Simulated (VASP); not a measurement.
# BeSe: a GW gap and what it depends on, part 2 of 2

Aim: test the GW correction to the gap of BeSe. The starting structure is a measured crystal structure from the Crystallography Open Database. Cell and atoms stay as given.

VASP 6.6.1.

Results so far: G0W0 (response cutoff 100 eV, 4×4×4 mesh) 3.40 eV; G0W0 (response cutoff 160 eV, 4×4×4 mesh) 3.56 eV.

The database entry behind the starting cell differs from later determinations by our own check (about 1.3 % short), so it need not match the best structure at ambient conditions.

### Step 4. G0W0 (response cutoff 240 eV, 4×4×4 mesh)

Level of this step: G0W0 on LDA; plane waves and PAW (Se_GW, Be_GW) (VASP).

It reads the orbitals and their derivatives (WAVECAR and WAVEDER) of a run with the empty bands, which follows a ground-state run; neither is shown.

Contents of INCAR:

```
SYSTEM = BeSe
PREC = Accurate
ENCUT = 300
ISMEAR = 0
SIGMA = 0.01
LREAL = .FALSE.
GGA = CA
NBANDS = 276
ALGO = EVGW0
NELMGW = 1
ENCUTGW = 240
NOMEGA = 40
PRECFOCK = Fast
NBANDSGW = 12
LWAVE = .FALSE.
LCHARG = .FALSE.
```

Contents of POSCAR:

```
BeSe
1.0
    0.0000000000      2.5350000000      2.5350000000
    2.5350000000      0.0000000000      2.5350000000
    2.5350000000      2.5350000000      0.0000000000
Se Be
1 1
Direct
    0.7500000000      0.7500000000      0.7500000000
    0.0000000000      0.0000000000      0.0000000000
```

Contents of KPOINTS:

```
Automatic mesh
0
Gamma
4 4 4
0 0 0
```

The projector-augmented-wave data sets are Se_GW and Be_GW (LDA family, release 64).

Launch:

```
$ mpirun -np 4 vasp_std
```

The program printed:

```text
[banner, memory and clock lines left out]
running    4 mpi-ranks, on    1 nodes
[...]
|                                                                             |
|           W    W    AA    RRRRR   N    N  II  N    N   GGGG   !!!           |
|           W    W   A  A   R    R  NN   N  II  NN   N  G    G  !!!           |
|           W    W  A    A  R    R  N N  N  II  N N  N  G       !!!           |
|           W WW W  AAAAAA  RRRRR   N  N N  II  N  N N  G  GGG   !            |
|           WW  WW  A    A  R   R   N   NN  II  N   NN  G    G                |
|           W    W  A    A  R    R  N    N  II  N    N   GGGG   !!!           |
|                                                                             |
|     The default for ENCUTGWSOFT is different in this version of VASP.       |
|     please manually set ENCUTGWSOFT =240 in the INCAR file.                 |
|                                                                             |

 LDA part: xc-table for (Slater(with rela. corr.)+CA(PZ))
[...]
total number of BLAS operations        552.29 Gflops
NQ=   4    0.2500    0.2500    0.0000,
|.........|.........|.........|.........|.........|.........|.........|.........
 performed       1270000 updates of chi_q(r,r)
 total number of BLAS operations        806.43 Gflops
NQ=   5    0.5000    0.2500    0.0000,
|.........|.........|.........|.........|.........|.........|.........|.........
 performed       1793000 updates of chi_q(r,r)
 total number of BLAS operations       1113.97 Gflops
NQ=   6   -0.2500    0.2500    0.0000,
|.........|.........|.........|.........|.........|.........|.........|.........
 performed       2263000 updates of chi_q(r,r)
 total number of BLAS operations       1394.48 Gflops
NQ=   7    0.5000    0.5000    0.0000,
|.........|.........|.........|.........|.........|.........|.........|.........
 performed       2547000 updates of chi_q(r,r)
 total number of BLAS operations       1580.97 Gflops
NQ=   8   -0.2500    0.5000    0.2500,
|.........|.........|.........|.........|.........|.........|.........|.........
 performed       2911000 updates of chi_q(r,r)
 total number of BLAS operations       1784.19 Gflops
 resolving degeneracies of screened two electron integrals

 calculate QP shifts <psi_nk| G(iteration)W_0 |psi_nk>: iteration 1
 entering main loop
[key lines of the parts left out:]
E-fermi :   4.6444
```

Elapsed: 38 s, on 4 MPI ranks of AMD EPYC 7R43, shared host; peak memory 0.79 GiB; 2.5 min of CPU time.

Parts of OUTCAR (step 4):

```text
 QP shifts <psi_nk| G(iteration)W_0 |psi_nk>: iteration 1
 for sc-GW calculations column KS-energies equals QP-energies in previous step
 and V_xc(KS)=  KS-energies - (<T + V_ion + V_H > + <T+V_H+V_ion>^1  + <V_x>^1)
 k-point   1 :       0.0000    0.0000    0.0000
  band No.  KS-energies  QP-energies   sigma(KS)   V_xc(KS)     V^pw_x(r,r')   Z            occupation Imag(sigma)
      1     -10.6392     -11.7224     -13.8623     -12.4047     -20.1465       0.7431       2.0000       1.3672
      2       3.4678       2.5870     -13.9237     -12.8120     -15.1137       0.7923       2.0000       0.0249
      3       3.4678       2.5870     -13.9237     -12.8120     -15.1137       0.7923       2.0000       0.0249
      4       3.4678       2.5870     -13.9237     -12.8120     -15.1137       0.7923       2.0000       0.0249
      5       7.9533       8.6084      -9.6268     -10.4540      -5.0248       0.7920       0.0000      -0.1612
      6       8.3820       8.9901      -9.4798     -10.2534      -4.9882       0.7861       0.0000      -0.1389
      7       8.3820       8.9901      -9.4798     -10.2534      -4.9882       0.7861       0.0000      -0.1389
      8       8.3820       8.9901      -9.4798     -10.2534      -4.9882       0.7861       0.0000      -0.1389
    ...

[... 1 part as in an earlier step ...]

[... 2 further parts left out ...]
[key lines of the parts left out:]
E-fermi :   4.6444
```

G0W0 (response cutoff 240 eV, 4×4×4 mesh): the quasiparticle gap on this mesh is 3.635 eV, +1.282 eV from the LDA gap on the same points, with 276 bands.

### Step 5. GW0 with iterated eigenvalues (response cutoff 160 eV, 4×4×4 mesh)

It reads the orbitals and their derivatives (WAVECAR and WAVEDER) of a run with the empty bands, which follows a ground-state run; neither is shown.

INCAR, as its differences from that of step 4:

```diff
@@ -7,6 +7,6 @@
 GGA = CA
-NBANDS = 276
+NBANDS = 152
 ALGO = EVGW0
-NELMGW = 1
-ENCUTGW = 240
+NELMGW = 4
+ENCUTGW = 160
 NOMEGA = 40
```

POSCAR is that of step 4.

KPOINTS is that of step 4.

Launch:

```
$ mpirun -np 4 vasp_std
```

The program printed:

```text
[banner, memory and clock lines left out]
running    4 mpi-ranks, on    1 nodes
[...]
[... a notice as in an earlier step ...]

 LDA part: xc-table for (Slater(with rela. corr.)+CA(PZ))
 , standard interpolation
 found WAVECAR, reading the header
 POSCAR, INCAR and KPOINTS ok, starting setup
[...]
reading WAVECAR
 the WAVECAR file was read successfully
 initial charge from wavefunction
 available memory per node:    189.50 GB, setting MAXMEM to    194043

 The Fermi energy was updated, please check that it is located mid-gap
 values below the HOMO (VB) or above the LUMO (CB) will cause erroneous energies
 E-fermi :   4.6444

 calculate exact exchange contribution
 the WAVEDER file was read successfully
energies w=
    0.000    0.000    0.918    0.000    1.831    0.000    2.733    0.000
    3.621    0.000    4.492    0.000    5.345    0.000    6.178    0.000
    6.993    0.000    7.791    0.000    8.575    0.000    9.348    0.000
[...]
total number of BLAS operations         95.90 Gflops
NQ=   4    0.2500    0.2500    0.0000,
|.........|.........|.........|.........|.........|.........|.........|.........
 performed        695000 updates of chi_q(r,r)
 total number of BLAS operations        132.68 Gflops
NQ=   5    0.5000    0.2500    0.0000,
|.........|.........|.........|.........|.........|.........|.........|.........
 performed        982000 updates of chi_q(r,r)
 total number of BLAS operations        183.72 Gflops
NQ=   6   -0.2500    0.2500    0.0000,
|.........|.........|.........|.........|.........|.........|.........|.........
 performed       1240000 updates of chi_q(r,r)
 total number of BLAS operations        226.55 Gflops
NQ=   7    0.5000    0.5000    0.0000,
|.........|.........|.........|.........|.........|.........|.........|.........
 performed       1396000 updates of chi_q(r,r)
 total number of BLAS operations        254.63 Gflops
NQ=   8   -0.2500    0.5000    0.2500,
|.........|.........|.........|.........|.........|.........|.........|.........
 performed       1595000 updates of chi_q(r,r)
 total number of BLAS operations        293.53 Gflops
 resolving degeneracies of screened two electron integrals

 calculate QP shifts <psi_nk| G(iteration)W_0 |psi_nk>: iteration 4
 entering main loop
```

Elapsed: 57 s, on 4 MPI ranks; peak memory 0.53 GiB.

From OUTCAR (step 5):

```text
 QP shifts <psi_nk| G(iteration)W_0 |psi_nk>: iteration 2
 k-point   1 :       0.0000    0.0000    0.0000
  band No. old QP-enery  QP-energies   sigma(KS)   T+V_ion+V_H  V^pw_x(r,r')   Z            occupation Imag(sigma)
      1     -11.6128     -11.8107     -13.6465       1.7655     -20.1465       0.7381       2.0000       1.4560
      2       2.7065       2.5966     -13.7117      16.2798     -15.1137       0.7940       2.0000       0.0981
      3       2.7065       2.5966     -13.7117      16.2798     -15.1137       0.7940       2.0000       0.0981
      4       2.7065       2.5966     -13.7117      16.2798     -15.1137       0.7940       2.0000       0.0981
      5       8.7053       8.8015      -9.5804      18.4073      -5.0248       0.7912       0.0000      -0.1085
      6       9.0411       9.1279      -9.4839      18.6354      -4.9882       0.7864       0.0000      -0.1077
      7       9.0411       9.1279      -9.4839      18.6354      -4.9882       0.7864       0.0000      -0.1077
      8       9.0411       9.1279      -9.4839      18.6354      -4.9882       0.7864       0.0000      -0.1077
    ...

 QP shifts <psi_nk| G(iteration)W_0 |psi_nk>: iteration 3
 k-point   1 :       0.0000    0.0000    0.0000
  band No. old QP-enery  QP-energies   sigma(KS)   T+V_ion+V_H  V^pw_x(r,r')   Z            occupation Imag(sigma)
      1     -11.8107     -11.8571     -13.6394       1.7655     -20.1465       0.7353       2.0000       1.4593
      2       2.5966       2.5791     -13.7052      16.2798     -15.1137       0.7941       2.0000       0.0981
      3       2.5966       2.5791     -13.7052      16.2798     -15.1137       0.7941       2.0000       0.0981
      4       2.5966       2.5791     -13.7052      16.2798     -15.1137       0.7941       2.0000       0.0981
      5       8.8015       8.8149      -9.5889      18.4073      -5.0248       0.7918       0.0000      -0.1092
      6       9.1279       9.1401      -9.4921      18.6354      -4.9882       0.7867       0.0000      -0.1084
      7       9.1279       9.1401      -9.4921      18.6354      -4.9882       0.7867       0.0000      -0.1084
      8       9.1279       9.1401      -9.4921      18.6354      -4.9882       0.7867       0.0000      -0.1084
    ...

 QP shifts <psi_nk| G(iteration)W_0 |psi_nk>: iteration 4
 k-point   1 :       0.0000    0.0000    0.0000
  band No. old QP-enery  QP-energies   sigma(KS)   T+V_ion+V_H  V^pw_x(r,r')   Z            occupation Imag(sigma)
      1     -11.8571     -11.8679     -13.6372       1.7655     -20.1465       0.7351       2.0000       1.4610
      2       2.5791       2.5761     -13.7045      16.2798     -15.1137       0.7942       2.0000       0.0981
      3       2.5791       2.5761     -13.7045      16.2798     -15.1137       0.7942       2.0000       0.0981
      4       2.5791       2.5761     -13.7045      16.2798     -15.1137       0.7942       2.0000       0.0981
      5       8.8149       8.8167      -9.5901      18.4073      -5.0248       0.7918       0.0000      -0.1093
      6       9.1401       9.1418      -9.4932      18.6354      -4.9882       0.7867       0.0000      -0.1085
      7       9.1401       9.1418      -9.4932      18.6354      -4.9882       0.7867       0.0000      -0.1085
      8       9.1401       9.1418      -9.4932      18.6354      -4.9882       0.7867       0.0000      -0.1085
    ...

[... 3 parts as in an earlier step ...]

[... 1 further part left out ...]
[key lines of the parts left out:]
E-fermi :   4.6444
```

GW0 with iterated eigenvalues (response cutoff 160 eV, 4×4×4 mesh): the quasiparticle gap on this mesh is 3.754 eV, +1.400 eV from the LDA gap on the same points, with 152 bands.

### Step 6. G0W0 (response cutoff 100 eV, 5×5×5 mesh)

It reads the orbitals and their derivatives (WAVECAR and WAVEDER) of a run with the empty bands, which follows a ground-state run; neither is shown.

INCAR, as its differences from that of step 5:

```diff
@@ -7,6 +7,6 @@
 GGA = CA
-NBANDS = 152
+NBANDS = 76
 ALGO = EVGW0
-NELMGW = 4
-ENCUTGW = 160
+NELMGW = 1
+ENCUTGW = 100
 NOMEGA = 40
```

POSCAR is that of step 5.

Contents of KPOINTS:

```
Automatic mesh
0
Gamma
5 5 5
0 0 0
```

Launch:

```
$ mpirun -np 4 vasp_std
```

The program printed:

```text
[banner, memory and clock lines left out]
running    4 mpi-ranks, on    1 nodes
[...]
[... a notice as in an earlier step ...]

 LDA part: xc-table for (Slater(with rela. corr.)+CA(PZ))
 , standard interpolation
 found WAVECAR, reading the header
 POSCAR, INCAR and KPOINTS ok, starting setup
[...]
reading WAVECAR
 the WAVECAR file was read successfully
 initial charge from wavefunction
 available memory per node:    188.90 GB, setting MAXMEM to    193435

 The Fermi energy was updated, please check that it is located mid-gap
 values below the HOMO (VB) or above the LUMO (CB) will cause erroneous energies
 E-fermi :   4.7677

 calculate exact exchange contribution
 the WAVEDER file was read successfully
energies w=
    0.000    0.000    0.899    0.000    1.793    0.000    2.677    0.000
    3.547    0.000    4.400    0.000    5.235    0.000    6.051    0.000
    6.849    0.000    7.631    0.000    8.399    0.000    9.156    0.000
[...]
total number of BLAS operations         35.27 Gflops
NQ=   6   -0.4000    0.2000    0.0000,
|.........|.........|.........|.........|.........|.........|.........|.........
 performed       1106000 updates of chi_q(r,r)
 total number of BLAS operations         48.06 Gflops
NQ=   7   -0.2000    0.2000    0.0000,
|.........|.........|.........|.........|.........|.........|.........|.........
 performed       1333000 updates of chi_q(r,r)
 total number of BLAS operations         57.21 Gflops
NQ=   8    0.4000    0.4000    0.0000,
|.........|.........|.........|.........|.........|.........|.........|.........
 performed       1501000 updates of chi_q(r,r)
 total number of BLAS operations         65.01 Gflops
NQ=   9   -0.4000    0.4000    0.0000,
|.........|.........|.........|.........|.........|.........|.........|.........
 performed       1728000 updates of chi_q(r,r)
 total number of BLAS operations         75.23 Gflops
NQ=  10   -0.4000    0.4000    0.2000,
|.........|.........|.........|.........|.........|.........|.........|.........
 performed       2013000 updates of chi_q(r,r)
 total number of BLAS operations         87.73 Gflops
 resolving degeneracies of screened two electron integrals

 calculate QP shifts <psi_nk| G(iteration)W_0 |psi_nk>: iteration 1
 entering main loop
```

Elapsed: 17 s, on 4 MPI ranks; peak memory 0.45 GiB.

From OUTCAR (step 6):

```text
 QP shifts <psi_nk| G(iteration)W_0 |psi_nk>: iteration 1
 for sc-GW calculations column KS-energies equals QP-energies in previous step
 and V_xc(KS)=  KS-energies - (<T + V_ion + V_H > + <T+V_H+V_ion>^1  + <V_x>^1)
 k-point   1 :       0.0000    0.0000    0.0000
  band No.  KS-energies  QP-energies   sigma(KS)   V_xc(KS)     V^pw_x(r,r')   Z            occupation Imag(sigma)
      1     -10.6562     -11.3879     -13.4223     -12.4070     -20.1524       0.7207       2.0000       1.4136
      2       3.4504       2.9343     -13.4606     -12.8105     -14.9877       0.7938       2.0000       0.0851
      3       3.4504       2.9343     -13.4606     -12.8105     -14.9877       0.7938       2.0000       0.0851
      4       3.4504       2.9343     -13.4606     -12.8105     -14.9877       0.7938       2.0000       0.0851
      5       7.9434       8.8507      -9.3185     -10.4588      -5.1350       0.7957       0.0000      -0.1073
      6       8.3769       9.1603      -9.2621     -10.2565      -5.0491       0.7878       0.0000      -0.1075
      7       8.3769       9.1603      -9.2621     -10.2565      -5.0491       0.7878       0.0000      -0.1075
      8       8.3769       9.1603      -9.2621     -10.2565      -5.0491       0.7878       0.0000      -0.1075
    ...

[... 1 part as in an earlier step ...]

[... 2 further parts left out ...]
[key lines of the parts left out:]
E-fermi :   4.7677
```

G0W0 (response cutoff 100 eV, 5×5×5 mesh): the quasiparticle gap on this mesh is 3.709 eV, +1.075 eV from the LDA gap on the same points, with 76 bands.

### Step 7. The runs compared

| run | LDA gap on the mesh (eV) | GW gap (eV) | correction (eV) | bands |
| --- | --- | --- | --- | --- |
| G0W0 (response cutoff 100 eV, 4×4×4 mesh) | 2.353 | 3.399 | 1.046 | 76 |
| G0W0 (response cutoff 160 eV, 4×4×4 mesh) | 2.353 | 3.558 | 1.205 | 152 |
| G0W0 (response cutoff 240 eV, 4×4×4 mesh) | 2.353 | 3.635 | 1.282 | 276 |
| GW0 with iterated eigenvalues (response cutoff 160 eV, 4×4×4 mesh) | 2.353 | 3.754 | 1.4 | 152 |
| G0W0 (response cutoff 100 eV, 5×5×5 mesh) | 2.635 | 3.709 | 1.075 | 76 |

### Step 8. What came out

- gap, G0W0 (response cutoff 100 eV, 4×4×4 mesh): 3.399 eV
- gap, G0W0 (response cutoff 160 eV, 4×4×4 mesh): 3.558 eV
- gap, G0W0 (response cutoff 240 eV, 4×4×4 mesh): 3.635 eV
- gap, GW0 with iterated eigenvalues (response cutoff 160 eV, 4×4×4 mesh): 3.754 eV
- gap, G0W0 (response cutoff 100 eV, 5×5×5 mesh): 3.709 eV

In words: The correction to the LDA gap of BeSe is +1.046 eV at a response cutoff of 100 eV, +1.205 eV at a response cutoff of 160 eV, +1.282 eV at a response cutoff of 240 eV. The number of bands rises with the cutoff. On a 5×5×5 mesh in place of 4×4×4 the correction is +1.075 eV against +1.046 eV. The LDA gap lies between other k-points on the two meshes (0.0000 0.0000 0.0000 to 0.4000 0.4000 0.0000 against 0.0000 0.0000 0.0000 to 0.5000 0.5000 0.0000), so the two corrections belong to different transitions. Iterating the eigenvalues in G raises the gap by +0.195 eV. From a response cutoff of 160 to 240 eV the correction still moves by +0.077 eV, so cutoff and bands aren't shown to be converged. The LDA gap along the bands, from another run on this structure, is 2.375 eV. On the 4×4×4 mesh it is 2.353 eV, lower, since the two runs differ in mesh, cutoff and data sets. On the 5×5×5 mesh it is 2.635 eV, so this mesh misses the band edges. Further runs on this material are not shown.

[Lines on the potential files, build, host, timing and source positions are cut from VASP's logs without a mark.]

[Logs are printed without paths, hosts, clocks, repeated set-up lines and the standing remarks that a program may print on its own settings, such as how far it seeks lower states.]

[Hosts, paths, dates, database ids (printed as entryN), source tags and the programs' standing remarks are cut or masked in the printed files.]
